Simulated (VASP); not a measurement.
## TiNi: cell size and functional

How much does the relaxed cell of TiNi depend on the functional? The starting structure is a computed structure from the Materials Project.

Calculated with VASP 6.6.1; Kohn-Sham DFT with plane waves and PAW; PBEsol, LDA, PBE, PBEsol + D3(BJ), r2SCAN, r2SCAN + rVV10, optB86b-vdW and RPBE.

## 1. Set-up

It takes space group Pm-3m (No. 221, cubic). The conventional cell has a = 2.988 Å, b = 2.988 Å, c = 2.988 Å, α = 90.00°, β = 90.00°, γ = 90.00°. Nearest to Ni lie 8 Ti at 2.59 Å. Nearest to Ti lie 8 Ni at 2.59 Å. Farther neighbours are not listed.

Structure file:

```xyz
2
Lattice="2.9881 0.0000 0.0000 0.0000 2.9881 0.0000 0.0000 0.0000 2.9881" Properties=species:S:1:pos:R:3 pbc="T T T"
Ni    0.0000    0.0000    0.0000
Ti    1.4940    1.4940    1.4940
```

## 2. Relaxation with PBEsol

PBEsol restores the gradient expansion of exchange and is tuned for the cells of solids.

INCAR

```
SYSTEM = TiNi
PREC = Accurate
ENCUT = 450
EDIFF = 1E-06
NELM = 100
ISMEAR = 1
SIGMA = 0.1
LREAL = .FALSE.
ALGO = Normal
GGA = PS
NBANDS = 18
ISPIN = 2
MAGMOM = 1 1
LMAXMIX = 4
LORBIT = 11
LWAVE = .FALSE.
LCHARG = .FALSE.
KPAR = 2
IBRION = 2
NSW = 50
ISIF = 3
EDIFFG = -0.01
```

POSCAR

```
TiNi
1.0
    2.9880661300      0.0000000000      0.0000000000
    0.0000000000      2.9880661300      0.0000000000
    0.0000000000      0.0000000000      2.9880661300
Ni Ti
1 1
Direct
    0.0000000000      0.0000000000      0.0000000000
    0.5000000000      0.5000000000      0.5000000000
```

KPOINTS

```
Automatic mesh
0
Gamma
10 10 10
0 0 0
```

PAW data sets: Ni and Ti_sv (PBE family, release 64).

Started as:

```sh
> mpirun -np 2 vasp_std
```

Output:

```text
[banner, memory and clock lines left out]
running    2 mpi-ranks, on    1 nodes
 distrk:  each k-point on    1 cores,    2 groups
 distr:  one band on    1 cores,    1 groups

 POSCAR found type information on POSCAR NiTi
 POSCAR found :  2 types and       2 ions
|                                                                             |
|               ----> ADVICE to this user running VASP <----                  |
|                                                                             |
|     You enforced a specific xc type in the INCAR file but a different       |
|     [... a line on the potential file left out ...]
|     I HOPE YOU KNOW WHAT YOU ARE DOING!                                     |
|                                                                             |

 LDA part: xc-table for (Slater+PW92), standard interpolation
 POSCAR, INCAR and KPOINTS ok, starting setup
 FFT: planning ... GRIDC
 FFT: planning ... GRID_SOFT
 FFT: planning ... GRID
 WAVECAR not read
 entering main loop
       N       E                     dE             d eps       ncg     rms          rms(c)
DAV:   1     0.157716096639E+03    0.15772E+03   -0.10114E+04  4200   0.144E+03
DAV:   2    -0.389488379518E+01   -0.16161E+03   -0.15719E+03  4080   0.338E+02
DAV:   3    -0.171017713164E+02   -0.13207E+02   -0.13020E+02  6304   0.927E+01
DAV:   4    -0.175604005382E+02   -0.45863E+00   -0.45494E+00  4796   0.148E+01
DAV:   5    -0.175761943579E+02   -0.15794E-01   -0.15790E-01  4978   0.263E+00    0.153E+01
DAV:   6    -0.162477373650E+02    0.13285E+01   -0.16308E+01  4368   0.602E+01    0.983E+00
DAV:   7    -0.164693693170E+02   -0.22163E+00   -0.14040E+01  5032   0.472E+01    0.157E+01
DAV:   8    -0.152261020484E+02    0.12433E+01   -0.89891E+00  5086   0.308E+01    0.208E+00
DAV:   9    -0.152051556577E+02    0.20946E-01   -0.24638E-01  5824   0.614E+00    0.122E+00
DAV:  10    -0.152077564904E+02   -0.26008E-02   -0.26308E-02  4484   0.154E+00    0.858E-01
DAV:  11    -0.152053088731E+02    0.24476E-02   -0.75616E-03  5488   0.111E+00    0.314E-01
DAV:  12    -0.152051016072E+02    0.20727E-03   -0.78542E-04  5454   0.289E-01    0.185E-01
DAV:  13    -0.152049767366E+02    0.12487E-03   -0.71508E-04  5146   0.276E-01    0.384E-02
DAV:  14    -0.152049675390E+02    0.91977E-05   -0.46029E-05  4648   0.678E-02    0.190E-02
DAV:  15    -0.152049665919E+02    0.94710E-06   -0.13186E-06  3198   0.118E-02
   1 F= -.15204967E+02 E0= -.15204850E+02  d E =-.152050E+02  mag=    -0.0010
 curvature:   0.00 expect dE= 0.000E+00 dE for cont linesearch  0.000E+00
 trial: gam= 0.00000 g(F)=  0.000E+00 g(S)=  0.310E-01 ort = 0.000E+00 (trialstep = 0.100E+01)
 search vector abs. value=  0.310E-01
 bond charge predicted
       N       E                     dE             d eps       ncg     rms          rms(c)
DAV:   1    -0.160899435099E+02   -0.88498E+00   -0.13398E+01  4522   0.505E+01    0.905E+00
DAV:   2    -0.174183932212E+02   -0.13284E+01   -0.17287E+01  4290   0.601E+01    0.134E+01
DAV:   3    -0.151930156436E+02    0.22254E+01   -0.64980E+00  4888   0.393E+01    0.163E+00
DAV:   4    -0.151872864627E+02    0.57292E-02   -0.15998E-01  4650   0.304E+00    0.771E-01
DAV:   5    -0.151929439840E+02   -0.56575E-02   -0.30485E-02  5344   0.867E-01    0.503E-01
DAV:   6    -0.151991794661E+02   -0.62355E-02   -0.10831E-02  6164   0.732E-01    0.909E-02
DAV:   7    -0.151997475382E+02   -0.56807E-03   -0.20219E-03  5008   0.318E-01    0.504E-02
DAV:   8    -0.151997352592E+02    0.12279E-04   -0.14182E-04  4528   0.117E-01    0.293E-02
DAV:   9    -0.151997452242E+02   -0.99650E-05   -0.48079E-05  4080   0.608E-02    0.266E-02
DAV:  10    -0.151997432552E+02    0.19690E-05   -0.97888E-06  4586   0.396E-02    0.655E-03
DAV:  11    -0.151997431735E+02    0.81689E-07   -0.75142E-07  2632   0.883E-03
   2 F= -.15199743E+02 E0= -.15199660E+02  d E =0.522342E-02  mag=    -0.0000
 trial-energy change:    0.005223  1 .order    0.004107   -0.031046    0.039260
 step:   0.4184(harm=  0.4416)  dis= 0.00000  next Energy=   -15.211380 (dE=-0.641E-02)
 bond charge predicted
       N       E                     dE             d eps       ncg     rms          rms(c)
DAV:   1    -0.155154317070E+02   -0.31569E+00   -0.46283E+00  4552   0.309E+01    0.512E+00
DAV:   2    -0.160107982374E+02   -0.49537E+00   -0.54474E+00  4296   0.316E+01    0.110E+01
DAV:   3    -0.152367210682E+02    0.77408E+00   -0.52738E+00  5172   0.263E+01    0.178E+00
DAV:   4    -0.152138165996E+02    0.22904E-01   -0.74219E-02  5360   0.279E+00    0.941E-01
DAV:   5    -0.152096993242E+02    0.41173E-02   -0.16649E-02  6152   0.104E+00    0.451E-01
DAV:   6    -0.152109229356E+02   -0.12236E-02   -0.31519E-03  5644   0.395E-01    0.253E-01
DAV:   7    -0.152108645111E+02    0.58425E-04   -0.18593E-03  5768   0.435E-01    0.407E-02
DAV:   8    -0.152108747281E+02   -0.10217E-04   -0.99990E-05  5120   0.812E-02    0.104E-02
DAV:   9    -0.152108751589E+02   -0.43080E-06   -0.51931E-06  4778   0.223E-02
   3 F= -.15210875E+02 E0= -.15210759E+02  d E =-.590857E-02  mag=    -0.0000
 curvature:  -0.22 expect dE=-0.595E-05 dE for cont linesearch -0.595E-05
 trial: gam=-0.02862 g(F)=  0.109E-65 g(S)=  0.270E-04 ort = 0.916E-03 (trialstep = 0.884E+00)
 search vector abs. value=  0.236E-07
 reached required accuracy - stopping structural energy minimisation
```

Elapsed: 72 s, on 2 MPI ranks of AMD EPYC 7R43, shared host; peak memory 0.28 GiB.

The logs omit lines about the potential files and the build; timing stands in the text.

OUTCAR, selected parts (step 2):

```text
ion  position               nearest neighbor table
   1  0.000  0.000  0.000-   2 2.59   2 2.59   2 2.59   2 2.59   2 2.59   2 2.59   2 2.59   2 2.59

  LATTYP: Found a simple cubic cell.
 ALAT       =     2.9880661300

 Subroutine GETGRP returns: Found 48 space group operations
 (whereof 48 operations were pure point group operations)

The static configuration has the point symmetry O_h .

 Found     56 irreducible k-points:

   k-points           NKPTS =     56   k-points in BZ     NKDIM =     56   number of bands    NBANDS=     18

   dimension x,y,z NGX =    24 NGY =   24 NGZ =   24
   dimension x,y,z NGXF=    48 NGYF=   48 NGZF=   48

   ENCUT  =  450.0 eV  33.07 Ry    5.75 a.u.   5.17  5.17  5.17*2*pi/ulx,y,z

   NELECT =      22.0000    total number of electrons

 k-points in reciprocal lattice and weights: Automatic mesh
   0.00000000  0.00000000  0.00000000       0.001
   0.10000000  0.00000000  0.00000000       0.006
   0.20000000  0.00000000  0.00000000       0.006
   0.30000000  0.00000000  0.00000000       0.006
   0.40000000  0.00000000  0.00000000       0.006
   0.50000000  0.00000000  0.00000000       0.003
   0.10000000  0.10000000  0.00000000       0.012
   0.20000000  0.10000000  0.00000000       0.024
   0.30000000  0.10000000  0.00000000       0.024
[...]
0.50000000  0.50000000  0.40000000       0.006
   0.50000000  0.50000000  0.50000000       0.001

 average (electrostatic) potential at core
       1 -81.7349       2 -71.1704

 E-fermi :   9.7614

 spin component 1
 k-point     1 :       0.0000    0.0000    0.0000
  band No.  band energies     occupation
    ...
      6       5.7136      1.00000
      7       5.7136      1.00000
      8       7.6745      1.00000
      9       7.6745      1.00000
     10       7.6745      1.00000
     11      10.1728     -0.00000
     12      10.1728     -0.00000
     13      12.3942      0.00000
     14      12.3942      0.00000
     15      12.3942      0.00000
    ...

 k-point     2 :       0.1000    0.0000    0.0000
  band No.  band energies     occupation
    ...
      6       5.7945      1.00000
      7       5.7969      1.00000
      8       7.6609      1.00000
      9       7.6609      1.00000
     10       7.7023      1.00000
     11      10.0879     -0.00002
     12      10.2056     -0.00000
     13      12.1310      0.00000
     14      12.1310      0.00000
     15      12.3606      0.00000
    ...

 k-point     3 :       0.2000    0.0000    0.0000
  band No.  band energies     occupation
    ...
      6       6.0037      1.00000
      7       6.0252      1.00000
      8       7.6283      1.00000
      9       7.6283      1.00000
     10       7.7770      1.00000
     11       9.8448      0.00179
     12      10.2372     -0.00000
     13      11.5452     -0.00000
     14      11.5452     -0.00000
     15      12.2705      0.00000
    ...

 k-point     4 :       0.3000    0.0000    0.0000
  band No.  band energies     occupation
    ...
      7       6.3648      1.00000
      8       7.5949      1.00000
      9       7.5949      1.00000
     10       7.8737      1.00000
     11       9.4869      1.00036
     12      10.0410     -0.00028
     13      10.9457     -0.00000
     14      10.9457     -0.00000
     15      12.1546      0.00000
     16      14.4314      0.00000
    ...

 k-point     5 :       0.4000    0.0000    0.0000
  band No.  band energies     occupation
    ...
      8       7.5746      1.00000
      9       7.5746      1.00000
     10       7.9562      1.00000
     11       9.1172      1.00000
     12       9.4743      1.00019
     13      10.5207     -0.00000
     14      10.5207     -0.00000
     15      12.0567      0.00000
     16      13.7682      0.00000
     17      23.6254      0.00000
    ...

 k-point     6 :       0.5000    0.0000    0.0000
  band No.  band energies     occupation
    ...
      8       7.5688      1.00000
      9       7.5688      1.00000
     10       7.9887      1.00000
     11       8.9408      1.00000
     12       9.1168      1.00000
     13      10.3681     -0.00000
     14      10.3681     -0.00000
     15      12.0181      0.00000
     16      13.6408      0.00000
     17      23.7669      0.00000
    ...

  Total       -0.0193151     -0.0193151     -0.0193151     -0.0000000      0.0000000     -0.0000000
  in kB       -1.1832537     -1.1832537     -1.1832537     -0.0000000      0.0000000     -0.0000000
  external PRESSURE =      -1.1832537 kB  Pullay stress =       0.0000000 kB

  energy-cutoff  :      450.00
  volume of cell :       26.15
      direct lattice vectors                 reciprocal lattice vectors
     2.968313525 -0.000000000 -0.000000000     0.336891636  0.000000000  0.000000000
    -0.000000000  2.968313525 -0.000000000     0.000000000  0.336891636  0.000000000
    -0.000000000 -0.000000000  2.968313525     0.000000000  0.000000000  0.336891636

 POSITION                                       TOTAL-FORCE (eV/Angst)
 -----------------------------------------------------------------------------------
      0.00000      0.00000      0.00000         0.000000      0.000000      0.000000
      1.48416      1.48416      1.48416        -0.000000     -0.000000      0.000000
 -----------------------------------------------------------------------------------
    total drift:                                0.000000      0.000000     -0.000000

  FREE ENERGIE OF THE ION-ELECTRON SYSTEM (eV)
  ---------------------------------------------------
  free  energy   TOTEN  =       -15.2108751589 eV

  energy  without entropy=      -15.2105278237  energy(sigma->0) =      -15.21075938

 reached required accuracy - stopping structural energy minimisation

 total charge
# of ion       s       p       d       tot
------------------------------------------
    1        0.594   0.498   8.325   9.417
    2        2.246   6.176   1.867  10.289
--------------------------------------------------
tot          2.840   6.673  10.192  19.705

 magnetization (x)
# of ion       s       p       d       tot
------------------------------------------
    1        0.000   0.000  -0.000  -0.000
    2        0.000  -0.000  -0.000  -0.000
--------------------------------------------------
tot          0.000  -0.000  -0.000  -0.000

[... 4 further parts left out ...]
```

CONTCAR:

```
TiNi
   1.00000000000000
     2.9683135250858079   -0.0000000000000000   -0.0000000000000000
    -0.0000000000000000    2.9683135250858079   -0.0000000000000000
    -0.0000000000000000   -0.0000000000000000    2.9683135250858079
  Ni              Ti
     1     1
Direct
     0.0000000000000000    0.0000000000000000    0.0000000000000000
     0.5000000000000000    0.5000000000000000    0.5000000000000000
```

The moments of the start collapse, so the state is non-magnetic; other starts or orders were not tried. The PAW data sets were made with PBE, which is usual practice but a small mismatch for other functionals. The run keeps the 48 symmetry operations of its start, so it cannot find a distortion of lower symmetry.

With PBEsol the relaxed cell holds 13.077 Å³ an atom, -1.97 % against the starting cell, with a = 2.968 Å.

## 3. Relaxation with LDA

LDA, the lowest rung, knows the local density alone. This run starts from the cell of an earlier relaxation, which isn't shown; the restart sets up the plane waves anew.

Changes to INCAR since step 2:

```diff
@@ -9,3 +9,3 @@
 ALGO = Normal
-GGA = PS
+GGA = CA
 NBANDS = 18
```

POSCAR

```
TiNi
1.0
    2.9372708168      0.0000000000      0.0000000000
    0.0000000000      2.9372708168      0.0000000000
    0.0000000000      0.0000000000      2.9372708168
Ni Ti
1 1
Direct
    0.0000000000      0.0000000000      0.0000000000
    0.5000000000      0.5000000000      0.5000000000
```

KPOINTS is that of step 2.

Potentials, in the order of the species: Ni and Ti_sv (LDA family, release 64).

Started as:

```sh
> mpirun -np 2 vasp_std
```

Output:

```text
[banner, memory and clock lines left out]
running    2 mpi-ranks, on    1 nodes
[...]
LDA part: xc-table for (Slater(with rela. corr.)+CA(PZ))
 , standard interpolation
 POSCAR, INCAR and KPOINTS ok, starting setup
[...]
entering main loop
       N       E                     dE             d eps       ncg     rms          rms(c)
DAV:   1     0.160864649870E+03    0.16086E+03   -0.10134E+04  4176   0.147E+03
DAV:   2    -0.426265237168E+01   -0.16513E+03   -0.16062E+03  4076   0.341E+02
DAV:   3    -0.174412814620E+02   -0.13179E+02   -0.12950E+02  6284   0.942E+01
DAV:   4    -0.179694404830E+02   -0.52816E+00   -0.52225E+00  4810   0.153E+01
[...]
DAV:  15    -0.158900986681E+02    0.11897E-05   -0.40143E-07  2448   0.735E-03    0.116E-02
DAV:  16    -0.158900975858E+02    0.10823E-05   -0.17839E-06  2548   0.143E-02    0.347E-03
DAV:  17    -0.158900975544E+02    0.31378E-07   -0.28566E-07  2084   0.532E-03
   1 F= -.15890098E+02 E0= -.15890055E+02  d E =-.158901E+02  mag=    -0.0000
[...]
DAV:   7    -0.158900772428E+02   -0.13523E-05   -0.49718E-06  4498   0.168E-02    0.184E-03
DAV:   8    -0.158900772926E+02   -0.49780E-07   -0.29771E-07  2306   0.424E-03
   2 F= -.15890077E+02 E0= -.15890043E+02  d E =0.202618E-04  mag=     0.0000
 trial-energy change:    0.000020  1 .order    0.000013   -0.000096    0.000122
 step:   0.3933(harm=  0.4402)  dis= 0.00000  next Energy=   -15.890116 (dE=-0.185E-04)
[...]
N       E                     dE             d eps       ncg     rms          rms(c)
DAV:   1    -0.158911342292E+02   -0.10570E-02   -0.15261E-02  4576   0.176E+00    0.299E-01
DAV:   2    -0.158925791791E+02   -0.14449E-02   -0.17960E-02  4288   0.193E+00    0.518E-01
DAV:   3    -0.158901871396E+02    0.23920E-02   -0.11473E-02  5108   0.151E+00    0.976E-02
DAV:   4    -0.158901064386E+02    0.80701E-04   -0.26054E-04  5980   0.186E-01    0.323E-02
DAV:   5    -0.158901079223E+02   -0.14838E-05   -0.34248E-05  5524   0.338E-02    0.197E-02
DAV:   6    -0.158901142818E+02   -0.63595E-05   -0.14018E-05  5972   0.230E-02    0.748E-03
DAV:   7    -0.158901147749E+02   -0.49310E-06   -0.22710E-06  3784   0.131E-02
   3 F= -.15890115E+02 E0= -.15890075E+02  d E =-.172205E-04  mag=     0.0000
[...]
reached required accuracy - stopping structural energy minimisation
```

Elapsed: 46 s, on 2 MPI ranks; peak memory 0.22 GiB.

OUTCAR, selected parts (step 3):

```text
  Total        0.0058378      0.0058378      0.0058378      0.0000000      0.0000000      0.0000000
  in kB        0.3694666      0.3694666      0.3694666      0.0000000      0.0000000      0.0000000
  external PRESSURE =       0.3694666 kB  Pullay stress =       0.0000000 kB

 POSITION                                       TOTAL-FORCE (eV/Angst)
 -----------------------------------------------------------------------------------
      0.00000      0.00000      0.00000         0.000000      0.000000      0.000000
      1.46813      1.46813      1.46813        -0.000000     -0.000000      0.000000
 -----------------------------------------------------------------------------------
    total drift:                               -0.000000      0.000000      0.000000

  FREE ENERGIE OF THE ION-ELECTRON SYSTEM (eV)
  ---------------------------------------------------
  free  energy   TOTEN  =       -15.8901147749 eV

  energy  without entropy=      -15.8899966745  energy(sigma->0) =      -15.89007541

 magnetization (x)
# of ion       s       p       d       tot
------------------------------------------
    1        0.000   0.000   0.000   0.000
    2        0.000   0.000   0.000   0.000
--------------------------------------------------
tot          0.000   0.000   0.000   0.000

[... 2 parts as in an earlier step ...]

[... 2 further parts left out ...]
[key lines of the parts left out:]
E-fermi :  10.0834
```

With LDA the relaxed cell holds 12.658 Å³ an atom, -5.11 % against the starting cell, with a = 2.936 Å. That is -3.21 % from PBEsol.

(Part 1 of 3 ends here.)

[Lines on the potential files, build, host, timing and source positions are cut from VASP's logs without a mark.]

[Logs are printed without paths, hosts, clocks, repeated set-up lines and the standing remarks that a program may print on its own settings, such as how far it seeks lower states.]

[Hosts, paths, dates, database ids (printed as entryN), source tags and the programs' standing remarks are cut or masked in the printed files.]
